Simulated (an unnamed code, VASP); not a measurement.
# SnPHO3 in two plane-wave programs, part 2 of 2

One calculation is typed for both programs; each brings its own data sets. How far apart do they land? The cell is taken from a series of runs on this material, whose earlier steps may have relaxed, scaled, displaced or heated it; both programs get it as it stands.

VASP 6.6.1 and the unnamed code.

So far: The starting structure; the unnamed code: dielectric response, PBE.

## 3. VASP: dielectric response, PBE

Level of this step: PBE; plane waves and PAW (Sn_d, H, P, O) (VASP).

The same cell, functional and mesh now go to VASP, with its own data sets.

Lines of VASP's logs that name or quote its potential files are left out.

File INCAR:

```
SYSTEM = SnPHO3
PREC = Accurate
ENCUT = 520
EDIFF = 1E-08
NELM = 120
ISMEAR = 0
SIGMA = 0.01
LREAL = .FALSE.
ALGO = Normal
GGA = PE
NBANDS = 50
LORBIT = 11
LWAVE = .FALSE.
LCHARG = .FALSE.
ISIF = 2
LEPSILON = .TRUE.
LASPH = .TRUE.
GGA_COMPAT = .FALSE.
EFERMI = MIDGAP
KPAR = 2
```

File POSCAR:

```
SnPHO3
1.0
    3.5378500000     -6.1734000000      0.0000000000
    3.5378500000      6.1734000000      0.0000000000
   -2.4064519505      0.0000000000      4.0161146174
Sn H P O
2 2 2 6
Direct
    0.0346348397      0.7576168482      0.9413116492
    0.7576168482      0.0346348397      0.4413116492
    0.4125363365      0.3019608886      0.8969282820
    0.3019608886      0.4125363365      0.3969282820
    0.6386177545      0.3656956079      0.1089343280
    0.3656956079      0.6386177545      0.6089343280
    0.7626875130      0.6070401173      0.4190579079
    0.6070401173      0.7626875130      0.9190579079
    0.5656347291      0.1431609431      0.1739910490
    0.1431609431      0.5656347291      0.6739910490
    0.7922713772      0.3988630448      0.9166467840
    0.3988630448      0.7922713772      0.4166467840
```

File KPOINTS:

```
Automatic mesh
0
Gamma
4 4 6
0 0 0
```

PAW data sets: Sn_d, H, P and O (PBE family, release 64).

On the command line:

```console
mpirun -np 2 vasp_std
```

Numbers of over 12 decimals in the logs are rounded to 6 here.

Output:

```text
[banner, memory and clock lines left out]
running    2 mpi-ranks, on    1 nodes
 distrk:  each k-point on    1 cores,    2 groups
 distr:  one band on    1 cores,    1 groups

 POSCAR found type information on POSCAR SnH P O
 POSCAR found :  4 types and      12 ions
 LDA part: xc-table for (Slater+PW92), standard interpolation
 POSCAR, INCAR and KPOINTS ok, starting setup
 FFT: planning ... GRIDC
 FFT: planning ... GRID_SOFT
 FFT: planning ... GRID
 WAVECAR not read
 entering main loop
       N       E                     dE             d eps       ncg     rms          rms(c)
DAV:   1     0.929387908929E+03    0.92939E+03   -0.35442E+04  3798   0.184E+03
DAV:   2     0.855225644954E+02   -0.84387E+03   -0.79519E+03  3800   0.558E+02
DAV:   3    -0.723904446227E+02   -0.15791E+03   -0.15401E+03  3918   0.204E+02
DAV:   4    -0.825490150337E+02   -0.10159E+02   -0.10061E+02  4096   0.575E+01
DAV:   5    -0.829065245156E+02   -0.35751E+00   -0.35671E+00  4448   0.111E+01    0.289E+01
DAV:   6    -0.732876799173E+02    0.96188E+01   -0.36619E+01  5422   0.360E+01    0.162E+01
DAV:   7    -0.732937501511E+02   -0.60702E-02   -0.28896E+00  4560   0.877E+00    0.497E+00
DAV:   8    -0.732267587075E+02    0.66991E-01   -0.28918E-01  4320   0.309E+00    0.212E+00
DAV:   9    -0.732214347936E+02    0.53239E-02   -0.63118E-02  4768   0.191E+00    0.337E-01
DAV:  10    -0.732234036183E+02   -0.19688E-02   -0.10321E-02  4144   0.670E-01    0.168E-01
DAV:  11    -0.732240918382E+02   -0.68822E-03   -0.19861E-03  4704   0.292E-01    0.901E-02
DAV:  12    -0.732242236374E+02   -0.13180E-03   -0.44048E-04  4328   0.173E-01    0.376E-02
DAV:  13    -0.732243009462E+02   -0.77309E-04   -0.12938E-04  4536   0.713E-02    0.182E-02
DAV:  14    -0.732243099047E+02   -0.89585E-05   -0.41596E-05  4440   0.401E-02    0.110E-02
DAV:  15    -0.732243118936E+02   -0.19889E-05   -0.70880E-06  4760   0.177E-02    0.516E-03
DAV:  16    -0.732243126249E+02   -0.73131E-06   -0.14899E-06  4104   0.656E-03    0.236E-03
DAV:  17    -0.732243127934E+02   -0.16852E-06   -0.33748E-07  4128   0.274E-03    0.722E-04
DAV:  18    -0.732243127987E+02   -0.53569E-08   -0.13867E-08  3232   0.130E-03
   1 F= -.73224313E+02 E0= -.73224313E+02  d E =0.000000E+00
 Linear response reoptimize wavefunctions to high precision
DAV:   1    -0.732243128204E+02   -0.21635E-07   -0.14586E-08  3488   0.813E-04
DAV:   2    -0.732243128206E+02   -0.23465E-09   -0.25821E-09  2544   0.310E-04
DAV:   3    -0.732243128207E+02   -0.59117E-10   -0.43556E-10  2400   0.155E-04
 Linear response G [H, r] |phi>, progress :
  Direction:   1
       N       E                     dE             d eps       ncg     rms
 LRF_COMMUTATOR internal error: the vector H(1)-e(1) S(1) |phi(0)> is not orthog
 onal to |phi(0)> (1.096116602123942E-004,4.136881809335691E-014)
RMM:   1    -0.234133334256E+03   -0.23413E+03    0.10724E+03  4321   0.260E+02
 LRF_COMMUTATOR internal error: the vector H(1)-e(1) S(1) |phi(0)> is not orthog
 onal to |phi(0)> (1.096116602123942E-004,4.136881809335691E-014)
RMM:   2    -0.250919773199E+03   -0.16786E+02   -0.14807E+02  6427   0.566E+01
 LRF_COMMUTATOR internal error: the vector H(1)-e(1) S(1) |phi(0)> is not orthog
 onal to |phi(0)> (1.096116602123942E-004,4.136881809335691E-014)
RMM:   3    -0.252279017542E+03   -0.13592E+01   -0.11014E+01  7091   0.140E+01
RMM:   4    -0.252416005885E+03   -0.13699E+00   -0.92394E-01  7219   0.329E+00
RMM:   5    -0.252426083160E+03   -0.10077E-01   -0.11530E-01  7231   0.988E-01
RMM:   6    -0.252428514039E+03   -0.24309E-02   -0.15675E-02  7351   0.294E-01
RMM:   7    -0.252428760092E+03   -0.24605E-03   -0.35352E-03  7633   0.106E-01
RMM:   8    -0.252428862606E+03   -0.10251E-03   -0.46558E-04  7826   0.394E-02
RMM:   9    -0.252428855596E+03    0.70101E-05   -0.26388E-04  8034   0.239E-02
RMM:  10    -0.252428902665E+03   -0.47069E-04   -0.27050E-04  8072   0.194E-02
RMM:  11    -0.252428890863E+03    0.11802E-04   -0.56744E-04  8114   0.183E-02
RMM:  12    -0.252428870434E+03    0.20429E-04    0.10190E-04  8134   0.181E-02
RMM:  13    -0.252428873941E+03   -0.35067E-05   -0.50542E-04  8159   0.180E-02
 Linear response G [H, r] |phi>, progress :
  Direction:   2
       N       E                     dE             d eps       ncg     rms
RMM:   1    -0.239318590394E+03   -0.23932E+03    0.10254E+03  4150   0.261E+02
RMM:   2    -0.251147952421E+03   -0.11829E+02   -0.13853E+02  6425   0.575E+01
RMM:   3    -0.252598494820E+03   -0.14505E+01   -0.10022E+01  7073   0.138E+01
RMM:   4    -0.252719985179E+03   -0.12149E+00   -0.73527E-01  7186   0.321E+00
RMM:   5    -0.252734613408E+03   -0.14628E-01   -0.11596E-01  7250   0.100E+00
RMM:   6    -0.252736319541E+03   -0.17061E-02   -0.23935E-02  7331   0.293E-01
RMM:   7    -0.252735580929E+03    0.73861E-03   -0.39506E-03  7523   0.105E-01
RMM:   8    -0.252735539368E+03    0.41561E-04   -0.21468E-04  7896   0.415E-02
[...]
RMM:   5    -0.252660153701E+03   -0.12165E-01   -0.12546E-01  7230   0.113E+00
RMM:   6    -0.252662730838E+03   -0.25771E-02   -0.14233E-02  7308   0.324E-01
RMM:   7    -0.252663042712E+03   -0.31187E-03   -0.32305E-03  7548   0.124E-01
RMM:   8    -0.252663147295E+03   -0.10458E-03   -0.53004E-04  7745   0.463E-02
RMM:   9    -0.252663155175E+03   -0.78797E-05   -0.27441E-04  8019   0.262E-02
[...]
RMM:   1    -0.686367735761E+00   -0.68637E+00    0.14703E+00  4501   0.754E+00
RMM:   2    -0.136213429156E+01   -0.67577E+00   -0.20978E-01  6855   0.163E+00
RMM:   3    -0.136699881234E+01   -0.48645E-02   -0.11490E-02  6968   0.321E-01
RMM:   4    -0.136731119040E+01   -0.31238E-03   -0.10174E-03  7041   0.860E-02
RMM:   5    -0.136735427520E+01   -0.43085E-04   -0.24283E-04  7289   0.270E-02
RMM:   6    -0.136735769201E+01   -0.34168E-05   -0.13957E-05  7340   0.720E-03
RMM:   7    -0.136735822802E+01   -0.53601E-06   -0.27799E-06  7610   0.242E-03
RMM:   8    -0.136735825810E+01   -0.30079E-07   -0.78430E-07  7711   0.119E-03
RMM:   9    -0.136735825785E+01    0.24555E-09   -0.11457E-06  7721   0.960E-04
RMM:  10    -0.136735825902E+01   -0.11655E-08    0.18835E-07  7548   0.929E-04
RMM:  11    -0.136735825263E+01    0.63868E-08   -0.27081E-07  7448   0.927E-04
RMM:  12    -0.136735825810E+01   -0.54706E-08   -0.18094E-07  7436   0.932E-04
 change of polarisation eV/A/(eV/A) component  3 :    -0.049    -0.035     2.735
 dielectric tensor                  component  3 :    -0.051    -0.036     3.821
 Linear response to external field, progress :
  Direction:   1
       N       E                     dE             d eps       ncg     rms          rms(c)
RMM:   1    -0.715947642306E+00   -0.71595E+00    0.14029E+00  4549   0.768E+00
RMM:   2    -0.140698308041E+01   -0.69104E+00   -0.23692E-01  6900   0.173E+00    0.227E+00
RMM:   3    -0.131947232917E+01    0.87511E-01   -0.12024E-01  6706   0.142E+00    0.119E+00
RMM:   4    -0.135698009429E+01   -0.37508E-01   -0.70449E-02  6890   0.104E+00    0.403E-01
RMM:   5    -0.138777224766E+01   -0.30792E-01   -0.10516E-02  6981   0.386E-01    0.194E-01
RMM:   6    -0.140375736909E+01   -0.15985E-01   -0.61148E-04  6902   0.164E-01    0.407E-02
RMM:   7    -0.140728269361E+01   -0.35253E-02   -0.16194E-04  7061   0.483E-02    0.225E-02
RMM:   8    -0.140867863380E+01   -0.13959E-02   -0.70757E-05  6626   0.264E-02    0.542E-03
RMM:   9    -0.140886979075E+01   -0.19116E-03   -0.12300E-06  7161   0.826E-03    0.411E-03
RMM:  10    -0.140894648226E+01   -0.76692E-04    0.14752E-05  6832   0.412E-03    0.142E-03
RMM:  11    -0.140901377533E+01   -0.67293E-04   -0.57100E-06  7030   0.255E-03    0.533E-04
RMM:  12    -0.140900070863E+01    0.13067E-04    0.32149E-06  7407   0.134E-03    0.184E-04
RMM:  13    -0.140899767429E+01    0.30343E-05    0.32480E-06  7582   0.981E-04    0.570E-05
RMM:  14    -0.140899410688E+01    0.35674E-05    0.35570E-07  7737   0.907E-04    0.229E-05
RMM:  15    -0.140899385764E+01    0.24924E-06    0.15844E-06  7351   0.885E-04    0.128E-05
RMM:  16    -0.140899323159E+01    0.62605E-06   -0.52570E-07  7240   0.884E-04    0.803E-06
 change of polarisation eV/A/(eV/A) component  1 :     2.540     0.030    -0.067
 dielectric tensor                  component  1 :     3.620     0.031    -0.069
 Linear response to external field, progress :
  Direction:   2
       N       E                     dE             d eps       ncg     rms          rms(c)
RMM:   1    -0.680537851441E+00   -0.68054E+00    0.17188E+00  6895   0.765E+00
RMM:   2    -0.141011915271E+01   -0.72958E+00   -0.20630E-01 10399   0.164E+00    0.232E+00
RMM:   3    -0.130536589720E+01    0.10475E+00   -0.17854E-01 10384   0.165E+00    0.117E+00
RMM:   4    -0.132387221973E+01   -0.18506E-01   -0.47778E-02 10618   0.984E-01    0.490E-01
RMM:   5    -0.136684339985E+01   -0.42971E-01   -0.14262E-02 10728   0.511E-01    0.206E-01
RMM:   6    -0.138417434948E+01   -0.17331E-01   -0.19571E-03 10705   0.172E-01    0.452E-02
RMM:   7    -0.138870301220E+01   -0.45287E-02   -0.83453E-04 10098   0.589E-02    0.235E-02
RMM:   8    -0.138944700601E+01   -0.74399E-03   -0.16644E-04 10529   0.300E-02    0.516E-03
RMM:   9    -0.138990240360E+01   -0.45540E-03    0.15297E-05 11068   0.936E-03    0.347E-03
RMM:  10    -0.138996703336E+01   -0.64630E-04   -0.18736E-05 10544   0.413E-03    0.554E-04
RMM:  11    -0.138995793612E+01    0.90972E-05    0.79625E-06 11728   0.152E-03    0.278E-04
RMM:  12    -0.138994866437E+01    0.92718E-05    0.13103E-05 11641   0.992E-04    0.153E-04
RMM:  13    -0.138994438296E+01    0.42814E-05    0.65146E-06 11615   0.882E-04    0.459E-05
RMM:  14    -0.138994311349E+01    0.12695E-05    0.55117E-06 11660   0.794E-04    0.284E-05
RMM:  15    -0.138994262738E+01    0.48611E-06    0.53659E-06 11299   0.777E-04    0.100E-05
RMM:  16    -0.138994229191E+01    0.33547E-06    0.45671E-06 11166   0.775E-04    0.305E-06
 change of polarisation eV/A/(eV/A) component  2 :    -0.000     2.506    -0.000
 dielectric tensor                  component  2 :    -0.000     3.585    -0.000
 Linear response to external field, progress :
  Direction:   3
       N       E                     dE             d eps       ncg     rms          rms(c)
RMM:   1    -0.686367735761E+00   -0.68637E+00    0.14703E+00  4501   0.754E+00
RMM:   2    -0.136213443654E+01   -0.67577E+00   -0.20979E-01  6855   0.163E+00    0.218E+00
RMM:   3    -0.126580961141E+01    0.96325E-01   -0.99920E-02  6701   0.128E+00    0.113E+00
RMM:   4    -0.130292452113E+01   -0.37115E-01   -0.79483E-02  6869   0.115E+00    0.323E-01
RMM:   5    -0.132577822092E+01   -0.22854E-01   -0.65689E-03  7006   0.364E-01    0.195E-01
RMM:   6    -0.134341636178E+01   -0.17638E-01   -0.15953E-03  6844   0.189E-01    0.398E-02
RMM:   7    -0.134664853401E+01   -0.32322E-02   -0.29438E-04  7094   0.542E-02    0.237E-02
RMM:   8    -0.134826470291E+01   -0.16162E-02    0.47965E-05  6701   0.266E-02    0.657E-03
RMM:   9    -0.134864853615E+01   -0.38383E-03   -0.62644E-07  7120   0.962E-03    0.400E-03
RMM:  10    -0.134881392450E+01   -0.16539E-03   -0.76656E-06  7079   0.392E-03    0.177E-03
RMM:  11    -0.134888131818E+01   -0.67394E-04    0.13322E-06  7141   0.219E-03    0.446E-04
RMM:  12    -0.134887922702E+01    0.20912E-05   -0.11827E-06  7659   0.111E-03    0.167E-04
RMM:  13    -0.134888154143E+01   -0.23144E-05    0.11149E-06  7542   0.893E-04    0.593E-05
RMM:  14    -0.134888011963E+01    0.14218E-05    0.21072E-06  7617   0.825E-04    0.281E-05
RMM:  15    -0.134888003872E+01    0.80913E-07    0.17905E-06  7360   0.812E-04    0.153E-05
RMM:  16    -0.134887998689E+01    0.51833E-07    0.77751E-07  7201   0.809E-04    0.801E-06
 change of polarisation eV/A/(eV/A) component  3 :    -0.067    -0.035     2.425
 dielectric tensor                  component  3 :    -0.069    -0.036     3.501
 Born effective charges drift removed
```

Parts of OUTCAR (step 3):

```text
ion  position               nearest neighbor table
   1  0.035  0.758  0.941-  10 2.17  11 2.19   7 2.24  12 2.80   5 3.26
   2  0.758  0.035  0.441-   9 2.17  12 2.19   8 2.24  11 2.80   6 3.26
   3  0.413  0.302  0.897-   5 1.41
   4  0.302  0.413  0.397-   6 1.41
   5  0.639  0.366  0.109-   3 1.41   9 1.54   7 1.54  11 1.55   1 3.26
   6  0.366  0.639  0.609-   4 1.41  10 1.54   8 1.54  12 1.55   2 3.26
   7  0.763  0.607  0.419-   5 1.54   1 2.24
   8  0.607  0.763  0.919-   6 1.54   2 2.24
   9  0.566  0.143  0.174-   5 1.54   2 2.17
  10  0.143  0.566  0.674-   6 1.54   1 2.17
  11  0.792  0.399  0.917-   5 1.55   1 2.19   2 2.80
  12  0.399  0.792  0.417-   6 1.55   2 2.19   1 2.80

  LATTYP: Found a base centered monoclinic cell.
 ALAT       =     7.0757000000
 B/A-ratio  =     1.7449580960
 C/A-ratio  =     0.6616871829
 COS(beta)  =    -0.5139904634

 Subroutine GETGRP returns: Found  2 space group operations
 (whereof  1 operations were pure point group operations)

The static configuration has the point symmetry C_1 .
 The point group associated with its full space group is C_1h.

 Found     34 irreducible k-points:

   k-points           NKPTS =     34   k-points in BZ     NKDIM =     34   number of bands    NBANDS=     50

   dimension x,y,z NGX =    54 NGY =   54 NGZ =   36
   dimension x,y,z NGXF=   108 NGYF=  108 NGZF=   72

   ENCUT  =  520.0 eV  38.22 Ry    6.18 a.u.  13.23 13.23  8.71*2*pi/ulx,y,z

   NELECT =      76.0000    total number of electrons

 k-points in reciprocal lattice and weights: Automatic mesh
   0.00000000  0.00000000  0.00000000       0.010
   0.25000000  0.00000000  0.00000000       0.042
   0.50000000  0.00000000  0.00000000       0.021
   0.25000000  0.25000000  0.00000000       0.021
   0.50000000  0.25000000  0.00000000       0.042
  -0.25000000  0.25000000  0.00000000       0.021
   0.50000000  0.50000000  0.00000000       0.010
   0.00000000  0.00000000  0.16666667       0.021
   0.25000000  0.00000000  0.16666667       0.042
[...]
-0.25000000  0.25000000  0.50000000       0.021
   0.50000000  0.50000000  0.50000000       0.010

 average (electrostatic) potential at core
       1-103.0793       2-103.0793       3 -33.8057       4 -33.8057       5 -86.7320
       6 -86.7320       7 -71.9678       8 -71.9678       9 -72.1222      10 -72.1222
      11 -72.1646      12 -72.1646

  Total        2.0808060      1.1840770      1.9727290      0.0000000      0.0000000     -0.5441209
  in kB       19.0038783     10.8141057     18.0168180      0.0000000      0.0000000     -4.9694244
  external PRESSURE =      15.9449340 kB  Pullay stress =       0.0000000 kB

  energy-cutoff  :      520.00
  volume of cell :      175.43
      direct lattice vectors                 reciprocal lattice vectors
     3.537850000 -6.173400000  0.000000000     0.141328773 -0.080992646  0.084684063
     3.537850000  6.173400000  0.000000000     0.141328773  0.080992646  0.084684063
    -2.406451951  0.000000000  4.016114617     0.000000000  0.000000000  0.248996878

 POSITION                                       TOTAL-FORCE (eV/Angst)
 -----------------------------------------------------------------------------------
      0.53765      4.46326      3.78042         0.033170      0.045388      0.042025
      1.74087     -4.46326      1.77236         0.033170     -0.045388      0.042025
      0.36937     -0.68263      3.60217         0.014461     -0.029524      0.023907
      1.57260      0.68263      1.59411         0.014461      0.029524      0.023907
      3.29096     -1.68486      0.43749        -0.014836     -0.007211     -0.029353
      2.08774      1.68486      2.44555        -0.014836      0.007211     -0.029353
      3.83745     -0.96087      1.68298        -0.023288     -0.035128     -0.038888
      2.63422      0.96087      3.69104        -0.023288      0.035128     -0.038888
      2.08891     -2.60810      0.69877         0.055451      0.053572     -0.025315
      0.88569      2.60810      2.70683         0.055451     -0.053572     -0.025315
      2.00819     -2.42867      3.68136        -0.064958      0.024647      0.027623
      3.21141      2.42867      1.67330        -0.064958     -0.024647      0.027623
 -----------------------------------------------------------------------------------
    total drift:                               -0.000503      0.000000      0.000173

 MACROSCOPIC STATIC DIELECTRIC TENSOR (including local field effects in DFT)
 ------------------------------------------------------
           3.620001     0.000000    -0.069021
           0.000000     3.585287     0.000000
          -0.069088     0.000000     3.500958
 ------------------------------------------------------

 PIEZOELECTRIC TENSOR (including local field effects)  for field in x, y, z        (C/m^2)
          XX          YY          ZZ          XY          YZ          ZX
  --------------------------------------------------------------------------------
  x     0.44627    -0.06343    -0.17285     0.00000     0.00000     0.01012
  y     0.00000     0.00000     0.00000     0.10852     0.17371     0.00000
  z    -0.11830     0.04164     0.42788     0.00000     0.00000    -0.07899

 BORN EFFECTIVE CHARGES (including local field effects) (in |e|, cummulative output)
 ---------------------------------------------------------------------------------
 ion    1
    1     2.88771    -0.49072     0.15386
    2    -0.32163     2.95554    -0.07822
    3     0.11239    -0.41290     3.04147
 ion    2
    1     2.88771     0.49072     0.15386
    2     0.32163     2.95554     0.07822
    3     0.11239     0.41290     3.04147
 ion    3
    1    -0.30761     0.06677    -0.02082
    2     0.00262    -0.30325     0.09149
    3    -0.01575     0.01525    -0.34594
 ion    4
    1    -0.30761    -0.06677    -0.02082
    2    -0.00262    -0.30325    -0.09149
    3    -0.01575    -0.01525    -0.34594
 ion    5
    1     3.93431     0.20031    -0.53786
    2     0.79680     2.64372     0.51128
    3    -0.56634     0.97096     3.04420
 ion    6
    1     3.93431    -0.20031    -0.53786
    2    -0.79680     2.64372    -0.51128
    3    -0.56634    -0.97096     3.04420
 ion    7
    1    -1.25347    -0.24433    -0.37373
    2    -0.26731    -1.57059    -0.31136
    3    -0.34714    -0.34995    -2.99484
 ion    8
    1    -1.25347     0.24433    -0.37373
    2     0.26731    -1.57059     0.31136
    3    -0.34714     0.34995    -2.99484
 ion    9
    1    -2.31608    -1.00395     0.32155
    2    -0.93425    -2.38511     0.66565
    3     0.11890     0.45209    -1.25198
 ion   10
    1    -2.31608     1.00395     0.32155
    2     0.93425    -2.38511    -0.66565
    3     0.11890    -0.45209    -1.25198
 ion   11
    1    -2.94487     0.11885     0.45700
    2    -0.12294    -1.34031    -0.48027
    3     0.69794    -0.77406    -1.49291
 ion   12
    1    -2.94487    -0.11885     0.45700
    2     0.12294    -1.34031     0.48027
    3     0.69794     0.77406    -1.49291
```

Energies printed during the response cycles are not total energies of the cell.

## 4. Comparison

Known differences besides the potentials themselves: fixed occupations in the unnamed code, narrow Gaussian smearing in VASP; VASP's response is taken on the typed mesh, the unnamed code refines its own for the field response alone; the cutoff is 420 eV in the unnamed code and 520 eV in VASP; VASP's log repeats an internal error in its field response. Total energies have different zeros and are not compared.

The two programs side by side:

| quantity | unnamed code | VASP | difference |
| --- | --- | --- | --- |
| ε∞ xx | 3.62 | 3.62 | +0.02 % |
| ε∞ yy | 3.59 | 3.59 | -0.01 % |
| ε∞ zz | 3.50 | 3.50 | +0.02 % |
| Born charge of Sn1 (mean of the diagonal) (e) | 2.96 | 2.96 | 0.00 |
| Born charge of H3 (mean of the diagonal) (e) | -0.32 | -0.32 | 0.00 |
| Born charge of P5 (mean of the diagonal) (e) | 3.24 | 3.21 | +0.04 |
| Born charge of O7 (mean of the diagonal) (e) | -1.95 | -1.94 | -0.01 |

## 5. Outcome

```json
{
 "difference in ε∞ xx (dielectric response, PBE)": "0.020 %"
}
```

**Reading.** The difference in ε∞ xx is 0.020 % (dielectric response, PBE), within the 5 % picked in this series as the mark of a large difference. How closely two codes agree says nothing of how well the functional describes the real material.

[Lines on the potential files, build, host, timing and source positions are cut from VASP's logs without a mark.]

[Logs are printed without paths, hosts, clocks, repeated set-up lines and the standing remarks that a program may print on its own settings, such as how far it seeks lower states.]

[Hosts, paths, dates, database ids (printed as entryN), source tags and the programs' standing remarks are cut or masked in the printed files.]

[VASP runs that did not converge can be left out without a line of their own.]
